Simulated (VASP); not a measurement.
# CaMg3 (I4/mmm) in VASP: a series of runs

Aim: see how the results for CaMg3 move with the level of theory and the settings. Levels: PBEsol, r2SCAN. Tasks: single point.

Everything below comes from runs of VASP 6.6.1. Logs are shortened: lines on timing, memory, paths and dates and some standing lists are left out, and cuts for length are marked.

**1. The cell of the first run**

The structure is tetragonal, space group I4/mmm (No. 139). Conventional cell: a = 5.409 Å, b = 5.409 Å, c = 7.511 Å, α = 90.00°, β = 90.00°, γ = 90.00°. Within 4.3 Å of Ca (site symmetry 4/mmm) lie 14 Mg at 3.29 to 3.82 Å. Within 4.3 Å of Mg (site symmetry 4/mmm) lie 8 Mg at 3.29 Å and 6 Ca at 3.76 to 3.82 Å. Within 4.3 Å of Mg (site symmetry -4m2) lie 4 Ca at 3.29 Å and 10 Mg at 3.29 to 3.82 Å.

**2. Single point, PBEsol (strained)**

INCAR

```
ALGO = Normal
EDIFF = 1E-7
ENCUT = 520
GGA = PS
ISIF = 2
ISMEAR = 0
LASPH = T
LCHARG = F
LREAL = F
LWAVE = F
NBANDS = 16
NELM = 100
PREC = Accurate
SIGMA = 0.1
```

KPOINTS

```
k-points
0
Gamma
  12 12 12
```

POSCAR

```
CaMg3
1.0
   -2.7045739032      2.7045739032      3.7553026481
    2.7045739032     -2.7045739032      3.7553026481
    2.7045739032      2.7045739032     -3.7553026481
Ca Mg
1 3
Direct
    0.0000000000      0.0000000000      0.0000000000
    0.5000000000      0.5000000000      0.0000000000
    0.2500000000      0.7500000000      0.5000000000
    0.7500000000      0.2500000000      0.5000000000
```

Potentials or basis: VASP PAW PBE potentials, release 64 (Ca_sv, Mg).

The run is started by

```sh
> cat potpaw_PBE.64/Ca_sv/POTCAR potpaw_PBE.64/Mg/POTCAR > POTCAR
> mpirun -np 1 vasp_std > vasp.out
```

OUTCAR:

```text
EDIFF = 1E-7
   ENCUT = 520
   GGA = PS
   ISIF = 2
   ISMEAR = 0
   LASPH = T
   LREAL = F
   NELM = 100
   PREC = Accurate

 ion  position               nearest neighbor table
   1  0.000  0.000  0.000-   4 3.29   3 3.29   3 3.29   4 3.29   3 3.29   4 3.29   4 3.29   3 3.29

   2  0.500  0.500  0.000-   3 3.29   4 3.29   3 3.29   4 3.29   3 3.29   4 3.29   3 3.29   4 3.29

   3  0.250  0.750  0.500-   1 3.29   2 3.29   1 3.29   2 3.29   1 3.29   2 3.29   1 3.29   2 3.29

   4  0.750  0.250  0.500-   2 3.29   1 3.29   1 3.29   2 3.29   1 3.29   2 3.29   2 3.29   1 3.29

  LATTYP: Found a body centered tetragonal cell.
 ALAT       =     5.4091478064
 C/A-ratio  =     1.3885006594

  Lattice vectors:

 A1 = (  -2.7045739032,   2.7045739032,   3.7553026481)
 A2 = (   2.7045739032,  -2.7045739032,   3.7553026481)
 A3 = (   2.7045739032,   2.7045739032,  -3.7553026481)

Analysis of symmetry for initial positions (statically):
=====================================================================
 Subroutine PRICEL returns:
 Original cell was already a primitive cell.

 Routine SETGRP: Setting up the symmetry group for a
 body centered tetragonal supercell.

 Subroutine GETGRP returns: Found 16 space group operations
 (whereof 16 operations were pure point group operations)
 out of a pool of 16 trial point group operations.

The static configuration has the point symmetry D_4h.

Analysis of symmetry for dynamics (positions and initial velocities):
=====================================================================
 Subroutine PRICEL returns:
 Original cell was already a primitive cell.

 Routine SETGRP: Setting up the symmetry group for a
 body centered tetragonal supercell.

 Subroutine GETGRP returns: Found 16 space group operations
 (whereof 16 operations were pure point group operations)
 out of a pool of 16 trial point group operations.

The dynamic configuration has the point symmetry D_4h.

 Subroutine INISYM returns: Found 16 space group operations
 (whereof 16 operations are pure point group operations),
 and found     1 'primitive' translations

----------------------------------------------------------------------------------------

                                     Primitive cell

  volume of cell :     109.8759

  direct lattice vectors                    reciprocal lattice vectors
    -2.704573903  2.704573903  3.755302648     0.000000000  0.184872005  0.133145061
     2.704573903 -2.704573903  3.755302648     0.184872005  0.000000000  0.133145061
     2.704573903  2.704573903 -3.755302648     0.184872005  0.184872005  0.000000000

  length of vectors
     5.360199434  5.360199434  5.360199434     0.227827271  0.227827271  0.261448497

  position of ions in fractional coordinates (direct lattice)
     0.000000000  0.000000000  0.000000000
     0.500000000  0.500000000  0.000000000
     0.250000000  0.750000000  0.500000000
     0.750000000  0.250000000  0.500000000

  ion indices of the primitive-cell ions
   primitive index   ion index
                 1           1
                 2           2
                 3           3
                 4           4

----------------------------------------------------------------------------------------

 KPOINTS: k-points

Automatic generation of k-mesh.
 Grid dimensions read from file:
 generate k-points for:   12   12   12

 Generating k-lattice:

  Cartesian coordinates                     Fractional coordinates (reciprocal lattice)
     0.000000000  0.015406000  0.011095422     0.083333333  0.000000000  0.000000000
     0.015406000  0.000000000  0.011095422     0.000000000  0.083333333  0.000000000
     0.015406000  0.015406000  0.000000000     0.000000000  0.000000000  0.083333333

  Length of vectors
     0.018985606  0.018985606  0.021787375

  Shift w.r.t. Gamma in fractional coordinates (k-lattice)
     0.000000000  0.000000000  0.000000000

 Subroutine IBZKPT returns following result:
 ===========================================

 Found    163 irreducible k-points:

 Following reciprocal coordinates:
            Coordinates               Weight
  0.000000  0.000000  0.000000      1.000000
  0.083333  0.000000  0.000000      8.000000
  0.166667  0.000000 -0.000000      8.000000
  0.250000  0.000000  0.000000      8.000000
  0.333333  0.000000 -0.000000      8.000000
  0.416667  0.000000 -0.000000      8.000000
[... 16 lines left out ...]
  0.500000  0.166667  0.000000     16.000000
 -0.416667  0.166667  0.000000     16.000000
 [... further k-points ...]
   k-points           NKPTS =    163   k-points in BZ     NKDIM =    163   number of bands    NBANDS=     16
   number of dos      NEDOS =    301   number of ions     NIONS =      4
   total plane-waves  NPLWV =  64000
   dimension x,y,z NGX =    40 NGY =   40 NGZ =   40
   dimension x,y,z NGXF=    80 NGYF=   80 NGZF=   80
   ions per type =               1   3
   NGX,Y,Z   is equivalent  to a cutoff of  12.41, 12.41, 12.41 a.u.
   NGXF,Y,Z  is equivalent  to a cutoff of  24.81, 24.81, 24.81 a.u.
 SYSTEM =  unknown system
   PREC   = accura    normal or accurate (medium, high low for compatibility)
   ISTART =      0    job   : 0-new  1-cont  2-samecut
   ICHARG =      2    charge: 1-file 2-atom 10-const
   ISPIN  =      1    spin polarized calculation?
   LNONCOLLINEAR =      F non collinear calculations
   LSORBIT =      F    spin-orbit coupling
   LASPH  =      T    aspherical Exc in radial PAW
   ENCUT  =  520.0 eV  38.22 Ry    6.18 a.u.   9.97  9.97  9.97*2*pi/ulx,y,z
   NELM   =    100;   NELMIN=  2; NELMDL= -5     # of ELM steps
   EDIFF  = 0.1E-06   stopping-criterion for ELM
   LREAL  =      F    real-space projection
   EDIFFG = 0.1E-05   stopping-criterion for IOM
   NSW    =      0    number of steps for IOM
   IBRION =     -1    ionic relax: 0-MD 1-quasi-New 2-CG
   NFREE  =      0    steps in history (QN), initial steepest desc. (CG)
   ISIF   =      2    stress and relaxation
   ISYM   =      2    0-nonsym 1-usesym 2-fastsym
   POTIM  = 0.5000    time-step for ionic-motion
   TEBEG  =    0.0;   TEEND  =   0.0 temperature during run
   PSTRESS=    0.0 pullay stress
   NELECT =      16.0000    total number of electrons
   NUPDOWN=      -1.0000    fix difference up-down
   EMIN   =  10.00;   EMAX   =-10.00  energy-range for DOS
   EFERMI =   0.00;   METHOD = LEGACY
   ISMEAR =     0;   SIGMA  =   0.10  broadening in eV -4-tet -1-fermi 0-gaus
   EFERMI_NEDOS =   21; number of points for ismear=-14 and -15
   IALGO  =     38    algorithm
   IMIX   =      4    mixing-type and parameters
     AMIX     =   0.40;   BMIX     =  1.00
     AMIX_MAG =   1.60;   BMIX_MAG =  1.00
  volume/ion in A,a.u.               =      27.47       185.37
  Fermi-wavevector in a.u.,A,eV,Ry     =   0.861286  1.627594 10.092981  0.741813
  Thomas-Fermi vector in A             =   1.978917
   LORBIT       =      0    0 simple, 1 ext, 2 COOP (PROOUT), +10 PAW based schemes
   GGA     = PS    functional components
   LHFCALC =     F    Hartree Fock is set to
   AEXX    =    0.0000 exact exchange contribution
   IVDW    =     0    specifies the selected vdW correction
   LEPSILON=     F    determine dielectric tensor
   LRPA    =     F    only Hartree local field effects (RPA)
 non-spin polarized calculation
 Gauss-broadening in eV      SIGMA  =   0.10
  energy-cutoff  :      520.00
  volume of cell :      109.88
 maximum number of plane-waves:      2978
   NGX = 19   NGY = 19   NGZ = 19

 number of electron      16.0000003 magnetization

 Free energy of the ion-electron system (eV)
  ---------------------------------------------------
  ext. energy  EPLUGINS =         0.00000000
  ---------------------------------------------------
  free energy    TOTEN  =        -7.49425160 eV

  energy without entropy =       -7.48323018  energy(sigma->0) =       -7.48874089

 E-fermi :   2.1754     XC(G=0):  -8.3242

 val. band max:        2.1733756221   @ k =  -0.0833  -0.2500   0.0833
 cond. band min:       2.1866102781   @ k =  -0.4167   0.5000   0.0833
 fundamental gap:      0.0132346560
 Fermi energy:         2.1754489515

 k-point     1 :       0.0000    0.0000    0.0000
  band No.  band energies     occupation
      1     -39.0571      2.00000
      2     -20.1673      2.00000
      3     -20.1673      2.00000
      4     -20.1636      2.00000
      5      -3.6396      2.00000
      6       2.3636      0.00779
[... 8 lines left out ...]
     15       5.9267      0.00000
     16       6.4036      0.00000

 k-point     2 :       0.0833    0.0000    0.0000
  band No.  band energies     occupation
      1     -39.0571      2.00000
      2     -20.1676      2.00000
      3     -20.1674      2.00000
      4     -20.1638      2.00000
      5      -3.5826      2.00000
      6       2.0173      1.97471
[... 8 lines left out ...]
     15       6.0567      0.00000
     16       6.3325      0.00000

 k-point     3 :       0.1667    0.0000   -0.0000
  band No.  band energies     occupation
      1     -39.0570      2.00000
      2     -20.1683      2.00000
      3     -20.1676      2.00000
      4     -20.1641      2.00000
      5      -3.4127      2.00000
      6       1.3003      2.00000
[... 8 lines left out ...]
     15       5.5574      0.00000
     16       6.3176      0.00000

 k-point     4 :       0.2500    0.0000    0.0000
  band No.  band energies     occupation
      1     -39.0570      2.00000
      2     -20.1694      2.00000
      3     -20.1678      2.00000
      4     -20.1645      2.00000
      5      -3.1325      2.00000
      6       0.5063      2.00000
[... 8 lines left out ...]
     15       6.0106      0.00000
     16       6.4277      0.00000
[... 324 lines left out ...]
 k-point    22 :       0.4167    0.1667   -0.0000
  band No.  band energies     occupation
      1     -39.0569      2.00000
      2     -20.1714      2.00000
      3     -20.1690      2.00000
      4     -20.1655      2.00000
      5      -1.7212      2.00000
      6      -1.2565      2.00000
[... 8 lines left out ...]
     15       6.9713      0.00000
     16       7.2847      0.00000

 k-point    23 :       0.5000    0.1667    0.0000
  band No.  band energies     occupation
      1     -39.0569      2.00000
      2     -20.1715      2.00000
      3     -20.1688      2.00000
      4     -20.1654      2.00000
      5      -1.9120      2.00000
      6      -1.0369      2.00000
[... 8 lines left out ...]
     15       7.0967      0.00000
     16       7.2085      0.00000

 k-point    24 :      -0.4167    0.1667    0.0000
  band No.  band energies     occupation
      1     -39.0569      2.00000
      2     -20.1711      2.00000
      3     -20.1686      2.00000
      4     -20.1652      2.00000
      5      -2.4138      2.00000
      6      -0.3491      2.00000
[... 8 lines left out ...]
     15       6.7452      0.00000
     16       6.9016      0.00000

 [... further k-points ...]

------------------------ aborting loop because EDIFF is reached ----------------------------------------

  FORCE on cell =-STRESS in cart. coord.  units (eV):
  Direction    XX          YY          ZZ          XY          YZ          ZX
  --------------------------------------------------------------------------------------
  -------------------------------------------------------------------------------------
  Total       -1.4745662     -1.4745662     -1.3506122      0.0000000     -0.0000000      0.0000000
  in kB      -21.5016705    -21.5016705    -19.6942117      0.0000000     -0.0000000      0.0000000
  external PRESSURE =     -20.8991843 kB  Pullay stress =       0.0000000 kB

 VOLUME and BASIS-vectors are now :
 -----------------------------------------------------------------------------
  energy-cutoff  :      520.00
  volume of cell :      109.88
      direct lattice vectors                 reciprocal lattice vectors
    -2.704573903  2.704573903  3.755302648     0.000000000  0.184872005  0.133145061
     2.704573903 -2.704573903  3.755302648     0.184872005  0.000000000  0.133145061
     2.704573903  2.704573903 -3.755302648     0.184872005  0.184872005  0.000000000

 POSITION                                       TOTAL-FORCE (eV/Angst)
 -----------------------------------------------------------------------------------
      0.00000      0.00000      0.00000         0.000000      0.000000      0.000000
      0.00000      0.00000      3.75530         0.000000      0.000000      0.000000
      2.70457      0.00000      1.87765        -0.000000     -0.000000     -0.000000
      0.00000      2.70457      1.87765        -0.000000     -0.000000      0.000000
 -----------------------------------------------------------------------------------
    total drift:                               -0.000000     -0.000000     -0.000000

  FREE ENERGIE OF THE ION-ELECTRON SYSTEM (eV)
  ---------------------------------------------------
  free  energy   TOTEN  =        -7.4942516023 eV

  energy  without entropy=       -7.4832301825  energy(sigma->0) =       -7.48874089
```

It took 4 min on 1 thread of Intel Xeon Platinum 8488C (Sapphire Rapids), shared host; peak memory 0.45 GiB.

Results:

| Property | Result |
| --- | --- |
| Free energy | -7.4943 eV |
| Pressure | -2.1 GPa |
| Band gap on the k mesh | zero (bands 8 and 9 overlap by 1.30 eV) |

Stress tensor (GPa, compression positive):
```
-2.15  0.00  0.00
 0.00 -2.15  0.00
 0.00  0.00 -1.97
```

Levels at points of the mesh, in eV from the Fermi level:
```csv
k point,band 4,band 5,band 6,band 7,band 8,band 9,band 10,band 11,band 12,band 13
"(0.00, 0.00, 0.00)",-22.34,-5.82,0.19,0.20,0.20,1.83,1.84,1.84,1.86,1.90
"(0.50, 0.00, 0.00)",-22.34,-3.96,-3.74,-0.13,-0.06,1.23,1.36,1.49,1.56,2.44
"(0.50, 0.50, 0.00)",-22.34,-3.32,-3.26,-1.47,-0.73,-0.71,0.27,2.55,2.65,2.75
"(0.50, 0.50, 0.50)",-22.34,-3.21,-3.19,-1.57,-0.79,-0.79,0.19,2.60,2.60,2.76
```

Caveat: the cell differs from its parent crystal (strained); the PAW data sets were made with another functional, which shifts forces and pressure a little.

(Part 1 of 2 ends here.)

The gap in the log of VASP goes by the Fermi energy; the results here count the filled bands.